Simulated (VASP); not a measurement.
# NaCl (Fm-3m) in VASP: vibrations by perturbation theory with PBE

Aim: the vibrations by perturbation theory of NaCl with PBE.

Everything below comes from runs of VASP 6.6.1. Logs are shortened: lines on timing, memory, paths and dates and some standing lists are left out, and cuts for length are marked.

## Step 1: The cell of the first run

It takes space group Fm-3m (No. 225, cubic). Conventional cell: a = 5.648 Å, b = 5.648 Å, c = 5.648 Å, α = 90.00°, β = 90.00°, γ = 90.00°. Na (site symmetry m-3m) has 6 Cl at 2.82 Å within 3.7 Å. Cl (site symmetry m-3m) has 6 Na at 2.82 Å within 3.7 Å.

## Step 2: Vibrations by perturbation theory, PBE (phonons at volume x 1.015)

Input file INCAR:

```
PREC = Accurate ; ENCUT = 520
EDIFF = 1E-8 ; ISMEAR = 0
SIGMA = 0.01 ; LREAL = False
LASPH = True ; NELM = 100
ALGO = Normal ; ISIF = 2
LWAVE = False ; LCHARG = False
GGA = PE ; NBANDS = 14
IBRION = 8 ; NSW = 1
```

Input file KPOINTS:

```
regular mesh
0
Gamma
  9 9 9
```

Input file POSCAR:

```
NaCl
1.0
    0.0000000000      2.8239803296      2.8239803296
    2.8239803296      0.0000000000      2.8239803296
    2.8239803296      2.8239803296      0.0000000000
Na Cl
1 1
Direct
    0.0000000000      0.0000000000      0.0000000000
    0.5000000000      0.5000000000      0.5000000000
```

Potentials or basis: VASP PAW PBE potentials, release 64 (Na_pv, Cl).

Launch:

```bash
$ cat potpaw_PBE.64/Na_pv/POTCAR potpaw_PBE.64/Cl/POTCAR > POTCAR
$ mpirun -np 1 vasp_std > vasp.out
```

OUTCAR:

```text
PREC = Accurate
   ENCUT = 520
   EDIFF = 1E-8
   ISMEAR = 0
   LREAL = False
   LASPH = True
   NELM = 100
   ISIF = 2
   GGA = PE
   IBRION = 8
   NSW = 1

 ion  position               nearest neighbor table
   1  0.000  0.000  0.000-
   2  0.500  0.500  0.500-

  LATTYP: Found a face centered cubic cell.
 ALAT       =     5.6479606592

  Lattice vectors:

 A1 = (   0.0000000000,   2.8239803296,   2.8239803296)
 A2 = (   2.8239803296,   0.0000000000,   2.8239803296)
 A3 = (   2.8239803296,   2.8239803296,   0.0000000000)

Analysis of symmetry for initial positions (statically):
=====================================================================
 Subroutine PRICEL returns:
 Original cell was already a primitive cell.

 Routine SETGRP: Setting up the symmetry group for a
 face centered cubic supercell.

 Subroutine GETGRP returns: Found 48 space group operations
 (whereof 48 operations were pure point group operations)
 out of a pool of 48 trial point group operations.

The static configuration has the point symmetry O_h .

Analysis of symmetry for dynamics (positions and initial velocities):
=====================================================================
 Subroutine PRICEL returns:
 Original cell was already a primitive cell.

 Routine SETGRP: Setting up the symmetry group for a
 face centered cubic supercell.

 Subroutine GETGRP returns: Found 48 space group operations
 (whereof 48 operations were pure point group operations)
 out of a pool of 48 trial point group operations.

The dynamic configuration has the point symmetry O_h .

 Subroutine INISYM returns: Found 48 space group operations
 (whereof 48 operations are pure point group operations),
 and found     1 'primitive' translations

----------------------------------------------------------------------------------------

                                     Primitive cell

  volume of cell :      45.0417

  direct lattice vectors                    reciprocal lattice vectors
     0.000000000  2.823980330  2.823980330    -0.177055058  0.177055058  0.177055058
     2.823980330  0.000000000  2.823980330     0.177055058 -0.177055058  0.177055058
     2.823980330  2.823980330  0.000000000     0.177055058  0.177055058 -0.177055058

  length of vectors
     3.993711282  3.993711282  3.993711282     0.306668356  0.306668356  0.306668356

  position of ions in fractional coordinates (direct lattice)
     0.000000000  0.000000000  0.000000000
     0.500000000  0.500000000  0.500000000

  ion indices of the primitive-cell ions
   primitive index   ion index
                 1           1
                 2           2

----------------------------------------------------------------------------------------

 KPOINTS: regular mesh

Automatic generation of k-mesh.
 Grid dimensions read from file:
 generate k-points for:    9    9    9

 Generating k-lattice:

  Cartesian coordinates                     Fractional coordinates (reciprocal lattice)
    -0.019672784  0.019672784  0.019672784     0.111111111  0.000000000  0.000000000
     0.019672784 -0.019672784  0.019672784     0.000000000  0.111111111  0.000000000
     0.019672784  0.019672784 -0.019672784     0.000000000  0.000000000  0.111111111

  Length of vectors
     0.034074262  0.034074262  0.034074262

  Shift w.r.t. Gamma in fractional coordinates (k-lattice)
     0.000000000  0.000000000  0.000000000

 Subroutine IBZKPT returns following result:
[... 81 lines left out ...]
 Gauss-broadening in eV      SIGMA  =   0.01
  energy-cutoff  :      520.00
  volume of cell :       45.04
 maximum number of plane-waves:      1243
 NGX is ok and might be reduce to    30
   NGX = 15   NGY = 15   NGZ = 15

--------------------------------------- Ionic step        1  -------------------------------------------

 number of electron      13.9999995 magnetization

 Free energy of the ion-electron system (eV)
  ---------------------------------------------------
  ext. energy  EPLUGINS =         0.00000000
  ---------------------------------------------------
  free energy    TOTEN  =        -6.77553396 eV

  energy without entropy =       -6.77553396  energy(sigma->0) =       -6.77553396

 E-fermi :  -0.7105     XC(G=0):  -8.1479

 val. band max:       -0.7561750165   @ k =   0.0000   0.0000   0.0000
 cond. band min:       4.3350677186   @ k =   0.0000   0.0000   0.0000
 fundamental gap:      5.0912427351
 Fermi energy:        -0.7104582178

 k-point     1 :       0.0000    0.0000    0.0000
  band No.  band energies     occupation
      1     -21.5823      2.00000
      2     -21.5823      2.00000
      3     -21.5823      2.00000
      4     -13.4053      2.00000
      5      -0.7562      2.00000
      6      -0.7562      2.00000
      7      -0.7562      2.00000
      8       4.3351      0.00000
      9      10.3601      0.00000
     10      10.3601      0.00000
     11      10.3601      0.00000
     12      12.5151      0.00000
     13      12.5151      0.00000
     14      14.1156      0.00000
[... 377 lines left out ...]
      1     -21.6017      2.00000
      2     -21.5900      2.00000
      3     -21.5900      2.00000
      4     -13.0357      2.00000
      5      -2.3753      2.00000
      6      -1.3314      2.00000
      7      -1.3314      2.00000
      8       6.8092      0.00000
      9       7.3800      0.00000
     10      10.3662      0.00000
     11      13.7162      0.00000
     12      13.7162      0.00000
     13      14.4186      0.00000
     14      16.5758      0.00000

 [... further k-points ...]

------------------------ aborting loop because EDIFF is reached ----------------------------------------

  FORCE on cell =-STRESS in cart. coord.  units (eV):
  Direction    XX          YY          ZZ          XY          YZ          ZX
  --------------------------------------------------------------------------------------
  -------------------------------------------------------------------------------------
  Total        0.1698597      0.1698597      0.1698597     -0.0000000     -0.0000000      0.0000000
  in kB        6.0420734      6.0420734      6.0420734     -0.0000000     -0.0000000      0.0000000
  external PRESSURE =       6.0420734 kB  Pullay stress =       0.0000000 kB

 VOLUME and BASIS-vectors are now :
 -----------------------------------------------------------------------------
  energy-cutoff  :      520.00
  volume of cell :       45.04
      direct lattice vectors                 reciprocal lattice vectors
     0.000000000  2.823980330  2.823980330    -0.177055058  0.177055058  0.177055058
     2.823980330  0.000000000  2.823980330     0.177055058 -0.177055058  0.177055058
     2.823980330  2.823980330  0.000000000     0.177055058  0.177055058 -0.177055058

 POSITION                                       TOTAL-FORCE (eV/Angst)
 -----------------------------------------------------------------------------------
      0.00000      0.00000      0.00000         0.000000     -0.000000      0.000000
      2.82398      2.82398      2.82398        -0.000000      0.000000     -0.000000
 -----------------------------------------------------------------------------------
    total drift:                               -0.000000      0.000000      0.000000

  FREE ENERGIE OF THE ION-ELECTRON SYSTEM (eV)
  ---------------------------------------------------
  free  energy   TOTEN  =        -6.7755339624 eV

  energy  without entropy=       -6.7755339624  energy(sigma->0) =       -6.77553396

[... ionic steps 2 to 3 ...]

--------------------------------------- Ionic step        4  -------------------------------------------

------------------------ aborting loop because EDIFF is reached ----------------------------------------

[... ionic steps 5 to 6 ...]

--------------------------------------- Ionic step        7  -------------------------------------------

 Free energy of the ion-electron system (eV)
  ---------------------------------------------------
  ---------------------------------------------------
  free energy    TOTEN  =        -0.19502282 eV

  energy without entropy =       -0.19502282

------------------------ aborting loop because EDIFF is reached ----------------------------------------

 INTERNAL STRAIN TENSOR  FOR ION    2  DIRECTION 1   (eV/Angst):
 -----------------------------------------------------------------------------
     0.00363 -0.00000  0.00000
    -0.00000  0.00333  0.00000
     0.00000  0.00000  0.00333

 INTERNAL STRAIN TENSOR FOR ION    2 for displacements in x,y,z  (eV/Angst):
          X           Y           Z          XY          YZ          ZX
  --------------------------------------------------------------------------------
  x     0.00000     0.00000     0.00000     0.00000     0.00000     0.00000
  y     0.00000     0.00000     0.00000     0.00000     0.00000     0.00000
  z     0.00000     0.00000     0.00000     0.00000     0.00000     0.00000

 SECOND DERIVATIVES (NOT SYMMETRIZED)
 ------------------------------------
               1X          1Y          1Z          2X          2Y          2Z
  1X    -1.339078    0.000000    0.000000    1.339078    0.000000    0.000000
  1Y     0.000000   -1.339078    0.000000    0.000000    1.339078    0.000000
  1Z     0.000000    0.000000   -1.339078    0.000000    0.000000    1.339078
  2X     1.349268    0.000000    0.000000   -1.349268    0.000000    0.000000
  2Y     0.000000    1.349268    0.000000    0.000000   -1.349268    0.000000
  2Z     0.000000    0.000000    1.349268    0.000000    0.000000   -1.349268

 Eigenvectors and eigenvalues of the dynamical matrix
 ----------------------------------------------------

   1 f  =    4.851474 THz    30.482712 2PiTHz  161.827764 cm-1    20.064077 meV
             X         Y         Z           dx          dy          dz
      0.000000  0.000000  0.000000    -0.777698    0.000000    0.000000
      2.823980  2.823980  2.823980     0.628638    0.000000    0.000000
[... 21 lines left out ...]
   6 f/i=    0.008990 THz     0.056488 2PiTHz    0.299884 cm-1     0.037181 meV
             X         Y         Z           dx          dy          dz
      0.000000  0.000000  0.000000     0.000000   -0.543093   -0.316600
      2.823980  2.823980  2.823980     0.000000   -0.671869   -0.391671

--------------------------------------------------------------------------------------------------------

 ELASTIC MODULI CONTR FROM IONIC RELAXATION (kBar)
 Direction    XX          YY          ZZ          XY          YZ          ZX
 --------------------------------------------------------------------------------
 XX           0.0000      0.0000      0.0000      0.0000      0.0000      0.0000
 YY           0.0000      0.0000      0.0000      0.0000      0.0000      0.0000
 ZZ           0.0000      0.0000      0.0000      0.0000      0.0000      0.0000
 XY           0.0000      0.0000      0.0000      0.0000      0.0000      0.0000
 YZ           0.0000      0.0000      0.0000      0.0000      0.0000      0.0000
 ZX           0.0000      0.0000      0.0000      0.0000      0.0000      0.0000
 --------------------------------------------------------------------------------
```

Wall time 88 s (1 thread of Intel Xeon 6975P-C (Granite Rapids), shared host); peak memory 0.24 GiB.

Results:

```yaml
Highest_phonon_frequency_at_Γ_LO-TO_splitting_left_out: 162 cm⁻¹
```

Phonon frequencies in cm⁻¹ (negative: imaginary):
```csv
q point,frequencies
"(0.000, 0.000, 0.000)",0 0 0 162 162 162
```

Caveat: the cell differs from its parent crystal (phonons at volume x 1.015).
